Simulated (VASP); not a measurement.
# ScCu (P4mm) in VASP: a series of runs

The runs below take ScCu through single point, with r2SCAN.

Program: VASP 6.6.1. These are calculated values, not measurements. Logs are shortened: lines on timing, memory, paths and dates and some standing lists are left out, and cuts for length are marked.

## Step 1: The cell of the first run

It takes space group P4mm (No. 99, tetragonal). The conventional cell has a = 3.256 Å, b = 3.256 Å, c = 3.256 Å, α = 90.00°, β = 90.00°, γ = 90.00°. Sc (site symmetry 4mm) has 8 Cu at 2.76 to 2.88 Å and 6 Sc at 3.26 Å within 3.6 Å. Cu (site symmetry 4mm) has 8 Sc at 2.76 to 2.88 Å and 6 Cu at 3.26 Å within 3.6 Å.

## Step 2: Single point, r2SCAN (all Cu atoms moved -0.100 Å, as atom 2 along Cartesian [0 0 1])

POSCAR reads:

```
ScCu
1.0
    3.2560000000      0.0000000000      0.0000000000
    0.0000000000      3.2560000000      0.0000000000
    0.0000000000      0.0000000000      3.2560000000
Sc Cu
1 1
Direct
    0.5000000000      0.5000000000      0.5000000000
    0.0000000000      0.0000000000     -0.0307125307
```

INCAR.step1 reads:

```
SYSTEM = ScCu
ALGO     = Normal         ! electronic algorithm
EDIFF    = 1E-4           ! SCF threshold, eV
ENCUT    = 520            ! plane-wave cutoff, eV
GGA      = PE             ! functional
ISMEAR   = 0              ! smearing method
LASPH    = .TRUE.         ! aspherical terms in the spheres
LCHARG   = .FALSE.        ! write CHGCAR
LREAL    = .FALSE.        ! projectors in reciprocal space
LWAVE    = .TRUE.         ! write WAVECAR
NBANDS   = 18             ! bands
NELM     = 80             ! most SCF steps
PREC     = Accurate       ! precision mode
SIGMA    = 0.15           ! smearing width, eV
```

INCAR.step2 reads:

```
SYSTEM = ScCu
ALGO     = Normal         ! electronic algorithm
EDIFF    = 1E-6           ! SCF threshold, eV
ENCUT    = 520            ! plane-wave cutoff, eV
ISIF     = 2              ! what is computed and relaxed
ISMEAR   = 0              ! smearing method
ISTART   = 1            
LASPH    = .TRUE.         ! aspherical terms in the spheres
LCHARG   = .FALSE.        ! write CHGCAR
LMIXTAU  = .TRUE.       
LREAL    = .FALSE.        ! projectors in reciprocal space
LWAVE    = .FALSE.        ! write WAVECAR
METAGGA  = R2SCAN         ! meta-GGA
NBANDS   = 18             ! bands
NELM     = 80             ! most SCF steps
PREC     = Accurate       ! precision mode
SIGMA    = 0.15           ! smearing width, eV
```

KPOINTS reads:

```
k-points
0
G
  14 14 14
  0 0 0
```

Potentials or basis: VASP PAW PBE potentials, release 64 (Sc_sv, Cu).

On the command line:

```
$ cat potpaw_PBE.64/Sc_sv/POTCAR potpaw_PBE.64/Cu/POTCAR > POTCAR
$ cp INCAR.step1 INCAR
$ mpirun -np 1 vasp_std > vasp.out
$ cp INCAR.step2 INCAR
$ mpirun -np 1 vasp_std > vasp.out
```

OUTCAR:

```text
SYSTEM = ScCu
   EDIFF = 1E-6
   ENCUT = 520
   ISIF = 2
   ISMEAR = 0
   ISTART = 1
   LASPH = .TRUE.
   LREAL = .FALSE.
   METAGGA = R2SCAN
   NELM = 80
   PREC = Accurate

 ion  position               nearest neighbor table
   1  0.500  0.500  0.500-   2 2.76   2 2.76   2 2.76   2 2.76   2 2.88   2 2.88   2 2.88   2 2.88

   2  0.000  0.000  0.969-   1 2.76   1 2.76   1 2.76   1 2.76   1 2.88   1 2.88   1 2.88   1 2.88

  LATTYP: Found a simple cubic cell.
 ALAT       =     3.2560000000

  Lattice vectors:

 A1 = (   3.2560000000,   0.0000000000,   0.0000000000)
 A2 = (   0.0000000000,   3.2560000000,   0.0000000000)
 A3 = (   0.0000000000,   0.0000000000,   3.2560000000)

Analysis of symmetry for initial positions (statically):
=====================================================================
 Subroutine PRICEL returns:
 Original cell was already a primitive cell.

 Routine SETGRP: Setting up the symmetry group for a
 simple cubic supercell.

 Subroutine GETGRP returns: Found  8 space group operations
 (whereof  8 operations were pure point group operations)
 out of a pool of 48 trial point group operations.

The static configuration has the point symmetry C_4v.

Analysis of symmetry for dynamics (positions and initial velocities):
=====================================================================
 Subroutine PRICEL returns:
 Original cell was already a primitive cell.

 Routine SETGRP: Setting up the symmetry group for a
 simple cubic supercell.

 Subroutine GETGRP returns: Found  8 space group operations
 (whereof  8 operations were pure point group operations)
 out of a pool of 48 trial point group operations.

The dynamic configuration has the point symmetry C_4v.

 Subroutine INISYM returns: Found  8 space group operations
 (whereof  8 operations are pure point group operations),
 and found     1 'primitive' translations

----------------------------------------------------------------------------------------

                                     Primitive cell

  volume of cell :      34.5186

  direct lattice vectors                    reciprocal lattice vectors
     3.256000000  0.000000000  0.000000000     0.307125307  0.000000000  0.000000000
     0.000000000  3.256000000  0.000000000     0.000000000  0.307125307  0.000000000
     0.000000000  0.000000000  3.256000000     0.000000000  0.000000000  0.307125307

  length of vectors
     3.256000000  3.256000000  3.256000000     0.307125307  0.307125307  0.307125307

  position of ions in fractional coordinates (direct lattice)
     0.500000000  0.500000000  0.500000000
     0.000000000  0.000000000  0.969287469
[... 72 lines left out ...]
   LNONCOLLINEAR =      F non collinear calculations
   LSORBIT =      F    spin-orbit coupling
   LASPH  =      T    aspherical Exc in radial PAW
   ENCUT  =  520.0 eV  38.22 Ry    6.18 a.u.   6.05  6.05  6.05*2*pi/ulx,y,z
   NELM   =     80;   NELMIN=  2; NELMDL=  0     # of ELM steps
   EDIFF  = 0.1E-05   stopping-criterion for ELM
   LREAL  =      F    real-space projection
   EDIFFG = 0.1E-04   stopping-criterion for IOM
   NSW    =      0    number of steps for IOM
   IBRION =     -1    ionic relax: 0-MD 1-quasi-New 2-CG
   NFREE  =      0    steps in history (QN), initial steepest desc. (CG)
   ISIF   =      2    stress and relaxation
   ISYM   =      2    0-nonsym 1-usesym 2-fastsym
   POTIM  = 0.5000    time-step for ionic-motion
   TEBEG  =    0.0;   TEEND  =   0.0 temperature during run
   PSTRESS=    0.0 pullay stress
   NELECT =      22.0000    total number of electrons
   NUPDOWN=      -1.0000    fix difference up-down
   EMIN   =  10.00;   EMAX   =-10.00  energy-range for DOS
   EFERMI =   0.00;   METHOD = LEGACY
   ISMEAR =     0;   SIGMA  =   0.15  broadening in eV -4-tet -1-fermi 0-gaus
   EFERMI_NEDOS =   21; number of points for ismear=-14 and -15
   IALGO  =     38    algorithm
   IMIX   =      4    mixing-type and parameters
     AMIX     =   0.40;   BMIX     =  1.00
     AMIX_MAG =   1.60;   BMIX_MAG =  1.00
  volume/ion in A,a.u.               =      17.26       116.47
  Fermi-wavevector in a.u.,A,eV,Ry     =   1.408850  2.662340 27.005625  1.984857
  Thomas-Fermi vector in A             =   2.530966
   LORBIT       =      0    0 simple, 1 ext, 2 COOP (PROOUT), +10 PAW based schemes
   METAGGA = R2SCAN    functional components
   LHFCALC =     F    Hartree Fock is set to
   AEXX    =    0.0000 exact exchange contribution
   IVDW    =     0    specifies the selected vdW correction
   LEPSILON=     F    determine dielectric tensor
   LRPA    =     F    only Hartree local field effects (RPA)
 non-spin polarized calculation
 Gauss-broadening in eV      SIGMA  =   0.15
  energy-cutoff  :      520.00
  volume of cell :       34.52
 maximum number of plane-waves:       952
   NGX = 13   NGY = 13   NGZ = 13

 number of electron      21.9999993 magnetization

 Free energy of the ion-electron system (eV)
  ---------------------------------------------------
  ext. energy  EPLUGINS =         0.00000000
  ---------------------------------------------------
  free energy    TOTEN  =       -22.73013598 eV

  energy without entropy =      -22.71555543  energy(sigma->0) =      -22.72284570

 E-fermi :   5.4771     XC(G=0): -11.9829

 val. band max:        5.4742853513   @ k =   0.2857   0.2857   0.0000
 cond. band min:       5.4794318855   @ k =   0.0714   0.4286   0.4286
 fundamental gap:      0.0051465342
 Fermi energy:         5.4770809251

 k-point     1 :       0.0000    0.0000    0.0000
  band No.  band energies     occupation
      1     -46.3605      2.00000
      2     -23.9058      2.00000
      3     -23.9050      2.00000
      4     -23.9050      2.00000
      5      -2.0048      2.00000
      6       1.4702      2.00000
[... 481 lines left out ...]
      5      -0.6165      2.00000
      6       1.7300      2.00000
[... 10 lines left out ...]
     17      14.6063      0.00000
     18      15.3481      0.00000

 [... further k-points ...]
[... 5 lines left out ...]
  --------------------------------------------------------------------------------------
  -------------------------------------------------------------------------------------
  Total       -0.1678440     -0.1678440     -0.1698820      0.0000000      0.0000000      0.0000000
  in kB       -7.7904602     -7.7904602     -7.8850563      0.0000000      0.0000000      0.0000000
  external PRESSURE =      -7.8219922 kB  Pullay stress =       0.0000000 kB

 VOLUME and BASIS-vectors are now :
 -----------------------------------------------------------------------------
  energy-cutoff  :      520.00
  volume of cell :       34.52
      direct lattice vectors                 reciprocal lattice vectors
     3.256000000  0.000000000  0.000000000     0.307125307  0.000000000  0.000000000
     0.000000000  3.256000000  0.000000000     0.000000000  0.307125307  0.000000000
     0.000000000  0.000000000  3.256000000     0.000000000  0.000000000  0.307125307

 POSITION                                       TOTAL-FORCE (eV/Angst)
 -----------------------------------------------------------------------------------
      1.62800      1.62800      1.62800         0.000000      0.000000     -0.348762
      0.00000      0.00000      3.15600         0.000000      0.000000      0.348762
 -----------------------------------------------------------------------------------
    total drift:                                0.000000      0.000000      0.000546

  FREE ENERGIE OF THE ION-ELECTRON SYSTEM (eV)
  ---------------------------------------------------
  free  energy   TOTEN  =       -22.7301359796 eV

  energy  without entropy=      -22.7155554257  energy(sigma->0) =      -22.72284570
```

OUTCAR.step1:

```text
SYSTEM = ScCu
   EDIFF = 1E-4
   ENCUT = 520
   GGA = PE
   ISMEAR = 0
   LASPH = .TRUE.
   LREAL = .FALSE.
[... 725 lines left out ...]
      1.62800      1.62800      1.62800         0.000000     -0.000000     -0.336994
      0.00000      0.00000      3.15600        -0.000000      0.000000      0.336994
 -----------------------------------------------------------------------------------
    total drift:                                0.000000      0.000000     -0.000186

  FREE ENERGIE OF THE ION-ELECTRON SYSTEM (eV)
  ---------------------------------------------------
  free  energy   TOTEN  =       -10.5175474541 eV

  energy  without entropy=      -10.5028060629  energy(sigma->0) =      -10.51017676
```

Run time: 9.6 min. Hardware: 1 thread of Oxide Virtual Turin-like, shared host; peak memory 0.26 GiB.

What came out:

* Free energy: -22.7301 eV
* Pressure: -0.8 GPa
* Largest force: 0.349 eV/Å
* Band gap on the k mesh: zero (bands 11 and 12 overlap by 2.18 eV)

Forces in eV/Å, atoms in the order of the input:
```
Sc   0.000  0.000 -0.349
Cu   0.000  0.000  0.349
```

Levels at points of the mesh, in eV from the Fermi level:
```csv
k point,band 8,band 9,band 10,band 11,band 12,band 13,band 14,band 15
"(0.00, 0.00, 0.00)",-3.12,-3.11,-3.11,0.67,0.71,3.39,3.39,3.40
"(0.50, 0.00, 0.00)",-3.24,-3.24,-3.02,-2.21,0.53,1.56,1.58,3.33
"(0.00, 0.00, 0.50)",-3.23,-3.23,-3.02,-2.20,0.53,1.56,1.56,3.32
"(0.50, 0.50, 0.00)",-3.44,-2.78,-1.87,0.03,0.03,1.07,2.70,2.70
"(0.00, 0.50, 0.50)",-3.45,-2.77,-1.86,0.01,0.03,1.12,2.70,2.71
"(0.50, 0.50, 0.50)",-2.76,-2.76,-1.53,-1.52,-1.52,3.39,4.19,4.19
```

Caveat: the cell differs from its parent crystal (all Cu atoms moved -0.100 Å, as atom 2 along Cartesian [0 0 1]); the PAW data sets were made with another functional, which shifts forces and pressure a little.

(Continued in part 2 of 2.)
